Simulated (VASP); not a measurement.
# Tl2MoO4 (P-3m1) in VASP: electric field gradients with r2SCAN

Aim: the electric field gradients of Tl2MoO4 with r2SCAN.

Everything below comes from runs of VASP 6.6.1. Logs are shortened: lines on timing, memory, paths and dates and some standing lists are left out, and cuts for length are marked.

## Step 1: The cell of the first run

Symmetry: P-3m1, No. 164, trigonal system. The conventional cell has a = 6.266 Å, b = 6.266 Å, c = 8.103 Å, α = 90.00°, β = 90.00°, γ = 120.00°. Within 3.6 Å of Tl (site symmetry -3m) lie 6 O at 2.75 Å. Within 4.1 Å of Tl (site symmetry -3m) lie 12 O at 2.88 to 3.63 Å and 6 Mo at 3.92 Å and 2 Tl at 4.05 Å. Within 3.2 Å of Tl (site symmetry 3m) lie 7 O at 2.41 to 3.19 Å. Mo (site symmetry 3m) has 4 O at 1.78 Å within 2.4 Å. Within 2.5 Å of O (site symmetry 3m) lie 1 Mo at 1.78 Å and 1 Tl at 2.41 Å. O (site symmetry m) has 1 Mo at 1.78 Å within 2.4 Å.

## Step 2: Electric field gradients, r2SCAN

Contents of POSCAR:

```
Tl2MoO4
1.0
    6.2660020871      0.0000000000      0.0000000000
   -3.1330010435      5.4265169876      0.0000000000
    0.0000000000      0.0000000000      8.1030000000
Tl Mo O
4 2 8
Direct
    0.0000000000      0.0000000000      0.0000000000
    0.0000000000      0.0000000000      0.5000000000
    0.6666666667      0.3333333333      0.1687576519
    0.3333333333      0.6666666667      0.8312423481
    0.6666666667      0.3333333333      0.6857377346
    0.3333333333      0.6666666667      0.3142622654
    0.6666666667      0.3333333333      0.4664615279
    0.3333333333      0.6666666667      0.5335384721
    0.1794419927      0.8205580073      0.2388831527
    0.1794419927      0.3588839855      0.2388831527
    0.6411160145      0.8205580073      0.2388831527
    0.8205580073      0.1794419927      0.7611168473
    0.3588839855      0.1794419927      0.7611168473
    0.8205580073      0.6411160145      0.7611168473
```

Contents of INCAR.step1:

```
PREC = Accurate
ENCUT = 520
ISMEAR = -1
SIGMA = 0.02
LREAL = F
LASPH = T
NELM = 100
NBANDS = 77
GGA = PE
ALGO = Normal
EDIFF = 1E-4
LWAVE = T
LCHARG = F
```

Contents of INCAR.step2:

```
PREC = Accurate
ENCUT = 520
EDIFF = 1E-8
ISMEAR = -1
SIGMA = 0.02
LREAL = F
LASPH = T
NELM = 100
ALGO = Normal
ISIF = 2
LWAVE = F
LCHARG = F
METAGGA = R2SCAN
LMIXTAU = T
LEFG = T
NBANDS = 77
ISTART = 1
```

Contents of KPOINTS:

```
Automatic mesh
0
Gamma
  4 4 3
```

Potentials or basis: VASP PAW PBE potentials, release 64 (Tl_d, Mo_sv, O).

On the command line:

```
cat potpaw_PBE.64/Tl_d/POTCAR potpaw_PBE.64/Mo_sv/POTCAR potpaw_PBE.64/O/POTCAR > POTCAR
cp INCAR.step1 INCAR
mpirun -np 1 vasp_std > vasp.out
cp INCAR.step2 INCAR
mpirun -np 1 vasp_std > vasp.out
```

OUTCAR:

```text
PREC = Accurate
   ENCUT = 520
   EDIFF = 1E-8
   ISMEAR = -1
   LREAL = F
   LASPH = T
   NELM = 100
   ISIF = 2
   METAGGA = R2SCAN
   ISTART = 1

 ion  position               nearest neighbor table
   1  0.000  0.000  0.000-   9 2.75  12 2.75  10 2.75  14 2.75  13 2.75  11 2.75   3 3.87   4 3.87
                             4 3.87   3 3.87   3 3.87   4 3.87   2 4.05   2 4.05
   2  0.000  0.000  0.500-   9 2.88  12 2.88  10 2.88  14 2.88  13 2.88  11 2.88   1 4.05   1 4.05

   3  0.667  0.333  0.169-   7 2.41   6 3.80   6 3.80   6 3.80   1 3.87   1 3.87   1 3.87
   4  0.333  0.667  0.831-   8 2.41   5 3.80   5 3.80   5 3.80   1 3.87   1 3.87   1 3.87
   5  0.667  0.333  0.686-   7 1.78  12 1.78  14 1.78  13 1.78   4 3.80   4 3.80   4 3.80
   6  0.333  0.667  0.314-   8 1.78   9 1.78  10 1.78  11 1.78   3 3.80   3 3.80   3 3.80
   7  0.667  0.333  0.466-   5 1.78   3 2.41
   8  0.333  0.667  0.534-   6 1.78   4 2.41
   9  0.179  0.821  0.239-   6 1.78   1 2.75   2 2.88
  10  0.179  0.359  0.239-   6 1.78   1 2.75   2 2.88
  11  0.641  0.821  0.239-   6 1.78   1 2.75   2 2.88
  12  0.821  0.179  0.761-   5 1.78   1 2.75   2 2.88
  13  0.359  0.179  0.761-   5 1.78   1 2.75   2 2.88
  14  0.821  0.641  0.761-   5 1.78   1 2.75   2 2.88

  LATTYP: Found a hexagonal cell.
 ALAT       =     6.2660020871
 C/A-ratio  =     1.2931690554

  Lattice vectors:

 A1 = (   6.2660020871,   0.0000000000,   0.0000000000)
 A2 = (  -3.1330010435,   5.4265169876,   0.0000000000)
 A3 = (   0.0000000000,   0.0000000000,   8.1030000000)

Analysis of symmetry for initial positions (statically):
=====================================================================
 Subroutine PRICEL returns:
 Original cell was already a primitive cell.

 Routine SETGRP: Setting up the symmetry group for a
 hexagonal supercell.

 Subroutine GETGRP returns: Found 12 space group operations
 (whereof 12 operations were pure point group operations)
 out of a pool of 24 trial point group operations.

The static configuration has the point symmetry D_3d.

Analysis of symmetry for dynamics (positions and initial velocities):
=====================================================================
 Subroutine PRICEL returns:
 Original cell was already a primitive cell.

 Routine SETGRP: Setting up the symmetry group for a
 hexagonal supercell.

 Subroutine GETGRP returns: Found 12 space group operations
 (whereof 12 operations were pure point group operations)
 out of a pool of 24 trial point group operations.

The dynamic configuration has the point symmetry D_3d.

 Subroutine INISYM returns: Found 12 space group operations
 (whereof 12 operations are pure point group operations),
 and found     1 'primitive' translations

----------------------------------------------------------------------------------------

                                     Primitive cell

  volume of cell :     275.5228

  direct lattice vectors                    reciprocal lattice vectors
     6.266002087  0.000000000  0.000000000     0.159591393  0.092140134  0.000000000
    -3.133001044  5.426516988  0.000000000     0.000000000  0.184280267  0.000000000
     0.000000000  0.000000000  8.103000000     0.000000000  0.000000000  0.123411082

  length of vectors
     6.266002087  6.266002087  8.103000000     0.184280267  0.184280267  0.123411082

  position of ions in fractional coordinates (direct lattice)
     0.000000000  0.000000000  0.000000000
     0.000000000  0.000000000  0.500000000
     0.666666667  0.333333333  0.168757652
     0.333333333  0.666666667  0.831242348
     0.666666667  0.333333333  0.685737735
     0.333333333  0.666666667  0.314262265
     0.666666667  0.333333333  0.466461528
     0.333333333  0.666666667  0.533538472
     0.179441993  0.820558007  0.238883153
     0.179441993  0.358883986  0.238883153
     0.641116014  0.820558007  0.238883153
     0.820558007  0.179441993  0.761116847
     0.358883986  0.179441993  0.761116847
     0.820558007  0.641116014  0.761116847
[... 107 lines left out ...]
 maximum number of plane-waves:      7430
 NGX is ok and might be reduce to    48
   NGX = 23   NGY = 23   NGZ = 31

 number of electron     128.0000014 magnetization

 Free energy of the ion-electron system (eV)
  ---------------------------------------------------
  ext. energy  EPLUGINS =         0.00000000
  ---------------------------------------------------
  free energy    TOTEN  =      -336.11593236 eV

  energy without entropy =     -336.11593236  energy(sigma->0) =     -336.11593236

 E-fermi :   2.4023     XC(G=0):  -9.8282

 val. band max:        1.8878772182   @ k =   0.5000  -0.0000   0.0000
 cond. band min:       5.2264936262   @ k =   0.5000  -0.0000   0.3333
 fundamental gap:      3.3386164080
 Fermi energy:         2.4022972959

 k-point     1 :       0.0000    0.0000    0.0000
  band No.  band energies     occupation
      1     -61.1291      2.00000
      2     -61.1290      2.00000
      3     -34.7413      2.00000
      4     -34.7402      2.00000
      5     -34.7349      2.00000
      6     -34.7349      2.00000
[... 700 lines left out ...]
     75       7.7448      0.00000
     76       7.7555      0.00000
 [bands above 76 left out]

------------------------ aborting loop because EDIFF is reached ----------------------------------------

  FORCE on cell =-STRESS in cart. coord.  units (eV):
  Direction    XX          YY          ZZ          XY          YZ          ZX
  --------------------------------------------------------------------------------------
  -------------------------------------------------------------------------------------
  Total       -1.2993441     -1.2993441      0.3397925     -0.0000000     -0.0000000     -0.0000000
  in kB       -7.5557439     -7.5557439      1.9759087     -0.0000000     -0.0000000     -0.0000000
  external PRESSURE =      -4.3785263 kB  Pullay stress =       0.0000000 kB

 VOLUME and BASIS-vectors are now :
 -----------------------------------------------------------------------------
  energy-cutoff  :      520.00
  volume of cell :      275.52
      direct lattice vectors                 reciprocal lattice vectors
     6.266002087  0.000000000  0.000000000     0.159591393  0.092140134  0.000000000
    -3.133001044  5.426516988  0.000000000     0.000000000  0.184280267  0.000000000
     0.000000000  0.000000000  8.103000000     0.000000000  0.000000000  0.123411082

 POSITION                                       TOTAL-FORCE (eV/Angst)
 -----------------------------------------------------------------------------------
      0.00000      0.00000      0.00000        -0.000000     -0.000000     -0.000000
      0.00000      0.00000      4.05150        -0.000000     -0.000000     -0.000000
      3.13300      1.80884      1.36744        -0.000000     -0.000000      0.078689
     -0.00000      3.61768      6.73556        -0.000000     -0.000000     -0.078689
      3.13300      1.80884      5.55653        -0.000000     -0.000000      0.074058
     -0.00000      3.61768      2.54647        -0.000000     -0.000000     -0.074058
      3.13300      1.80884      3.77974        -0.000000     -0.000000      0.073244
     -0.00000      3.61768      4.32326        -0.000000     -0.000000     -0.073244
     -1.44643      4.45277      1.93567         0.184515     -0.106530      0.092231
     -0.00000      1.94749      1.93567         0.000000      0.213060      0.092231
      1.44643      4.45277      1.93567        -0.184515     -0.106530      0.092231
      4.57943      0.97375      6.16733        -0.184515      0.106530     -0.092231
      1.68658      0.97375      6.16733         0.184515      0.106530     -0.092231
      3.13300      3.47903      6.16733        -0.000000     -0.213060     -0.092231
 -----------------------------------------------------------------------------------
    total drift:                               -0.000000      0.000000      0.000000

  FREE ENERGIE OF THE ION-ELECTRON SYSTEM (eV)
  ---------------------------------------------------
  free  energy   TOTEN  =      -336.1159323585 eV

  energy  without entropy=     -336.1159323585  energy(sigma->0) =     -336.11593236

 Electric field gradients (V/A^2)
---------------------------------------------------------------------
 ion       V_xx      V_yy      V_zz      V_xy      V_xz      V_yz
---------------------------------------------------------------------
   1      28.029    28.031   -56.061     0.002    -0.000     0.000
   2      37.682    37.683   -75.365     0.002    -0.000     0.000
   3     101.922   101.924  -203.846     0.002    -0.000     0.000
   4     101.922   101.924  -203.846     0.002    -0.000     0.000
   5       7.640     7.638   -15.278    -0.001    -0.000     0.000
   6       7.640     7.638   -15.278    -0.001    -0.000     0.000
   7     -14.165   -14.164    28.329     0.000    -0.000     0.000
   8     -14.165   -14.164    28.329     0.000    -0.000     0.000
   9       3.626    -0.464    -3.161    -3.542     6.884    -3.975
  10      -2.506     5.668    -3.161    -0.002     0.000     7.949
  11       3.626    -0.464    -3.161     3.539    -6.884    -3.975
  12       3.626    -0.464    -3.161    -3.542     6.884    -3.975
  13       3.626    -0.464    -3.161     3.539    -6.884    -3.975
  14      -2.506     5.668    -3.161    -0.002     0.000     7.949
---------------------------------------------------------------------

 Electric field gradients after diagonalization (V/A^2)
 (convention: |V_zz| > |V_xx| > |V_yy|)
----------------------------------------------------------------------
 ion       V_xx      V_yy      V_zz     asymmetry (V_yy - V_xx)/ V_zz
----------------------------------------------------------------------
   1      28.032    28.028   -56.061       0.000
   2      37.684    37.681   -75.365       0.000
   3     101.925   101.921  -203.846       0.000
   4     101.925   101.921  -203.846       0.000
   5       7.640     7.638   -15.278       0.000
   6       7.640     7.638   -15.278       0.000
   7     -14.165   -14.164    28.329       0.000
   8     -14.165   -14.164    28.329       0.000
   9      -7.839    -2.510    10.348       0.515
  10      -7.839    -2.506    10.346       0.515
  11      -7.839    -2.506    10.346       0.515
  12      -7.839    -2.510    10.348       0.515
  13      -7.839    -2.506    10.346       0.515
  14      -7.839    -2.506    10.346       0.515
----------------------------------------------------------------------

           NMR quadrupolar parameters

 Cq : quadrupolar parameter    Cq=e*Q*V_zz/h
 eta: asymmetry parameters     (V_yy - V_xx)/ V_zz
 Q  : nuclear electric quadrupole moment in mb (millibarn)
----------------------------------------------------------------------
 ion       Cq(MHz)       eta       Q (mb)
----------------------------------------------------------------------
   1      -0.136       0.000       1.000
   2      -0.182       0.000       1.000
   3      -0.493       0.000       1.000
   4      -0.493       0.000       1.000
   5      -0.037       0.000       1.000
   6      -0.037       0.000       1.000
   7       0.068       0.000       1.000
   8       0.068       0.000       1.000
   9       0.025       0.515       1.000
  10       0.025       0.515       1.000
  11       0.025       0.515       1.000
  12       0.025       0.515       1.000
  13       0.025       0.515       1.000
  14       0.025       0.515       1.000
----------------------------------------------------------------------
```

Run time: 15 min. Hardware: 1 thread of AMD EPYC 9R45 (Zen 5), shared host; peak memory 0.45 GiB.

Results:

```yaml
Free_energy: -336.1159 eV
Pressure: -0.4 GPa
Largest_force: 0.232 eV/Å
Band_gap_on_the_k_mesh: 3.34 eV (least direct gap 3.42 eV)
Largest_electric_field_gradient_by_atom: Tl -56.1, -75.4, -203.8 (each value once); Mo -15.3; O +28.3, +10.3 (each value once) V/Å²
```

Forces in eV/Å, atoms in the order of the input:
```
Tl   0.000  0.000  0.000
Tl   0.000  0.000  0.000
Tl   0.000  0.000  0.079
Tl   0.000  0.000 -0.079
Mo   0.000  0.000  0.074
Mo   0.000  0.000 -0.074
O    0.000  0.000  0.073
O    0.000  0.000 -0.073
O    0.185 -0.107  0.092
O    0.000  0.213  0.092
O   -0.185 -0.107  0.092
O   -0.185  0.107 -0.092
O    0.185  0.107 -0.092
O    0.000 -0.213 -0.092
```

Electric field gradients, principal values (V/Å²):
```tsv
atom	least	middle	greatest (by size)
1 Tl	28.028	28.032	-56.061
2 Tl	37.681	37.684	-75.365
3 Tl	101.921	101.925	-203.846
4 Tl	101.921	101.925	-203.846
5 Mo	7.638	7.640	-15.278
6 Mo	7.638	7.640	-15.278
7 O	-14.164	-14.165	28.329
8 O	-14.164	-14.165	28.329
9 O	-2.510	-7.839	10.348
10 O	-2.506	-7.839	10.346
11 O	-2.506	-7.839	10.346
12 O	-2.510	-7.839	10.348
13 O	-2.506	-7.839	10.346
14 O	-2.506	-7.839	10.346
```

Caveat: without QUAD_EFG the Cq values of the log hold for a quadrupole moment of 1 mb, not for the nuclei; the PAW data sets were made with another functional, which shifts forces and pressure a little; spin-orbit coupling is left out, which moves the levels of the heavy elements. A k mesh can miss the band edges.
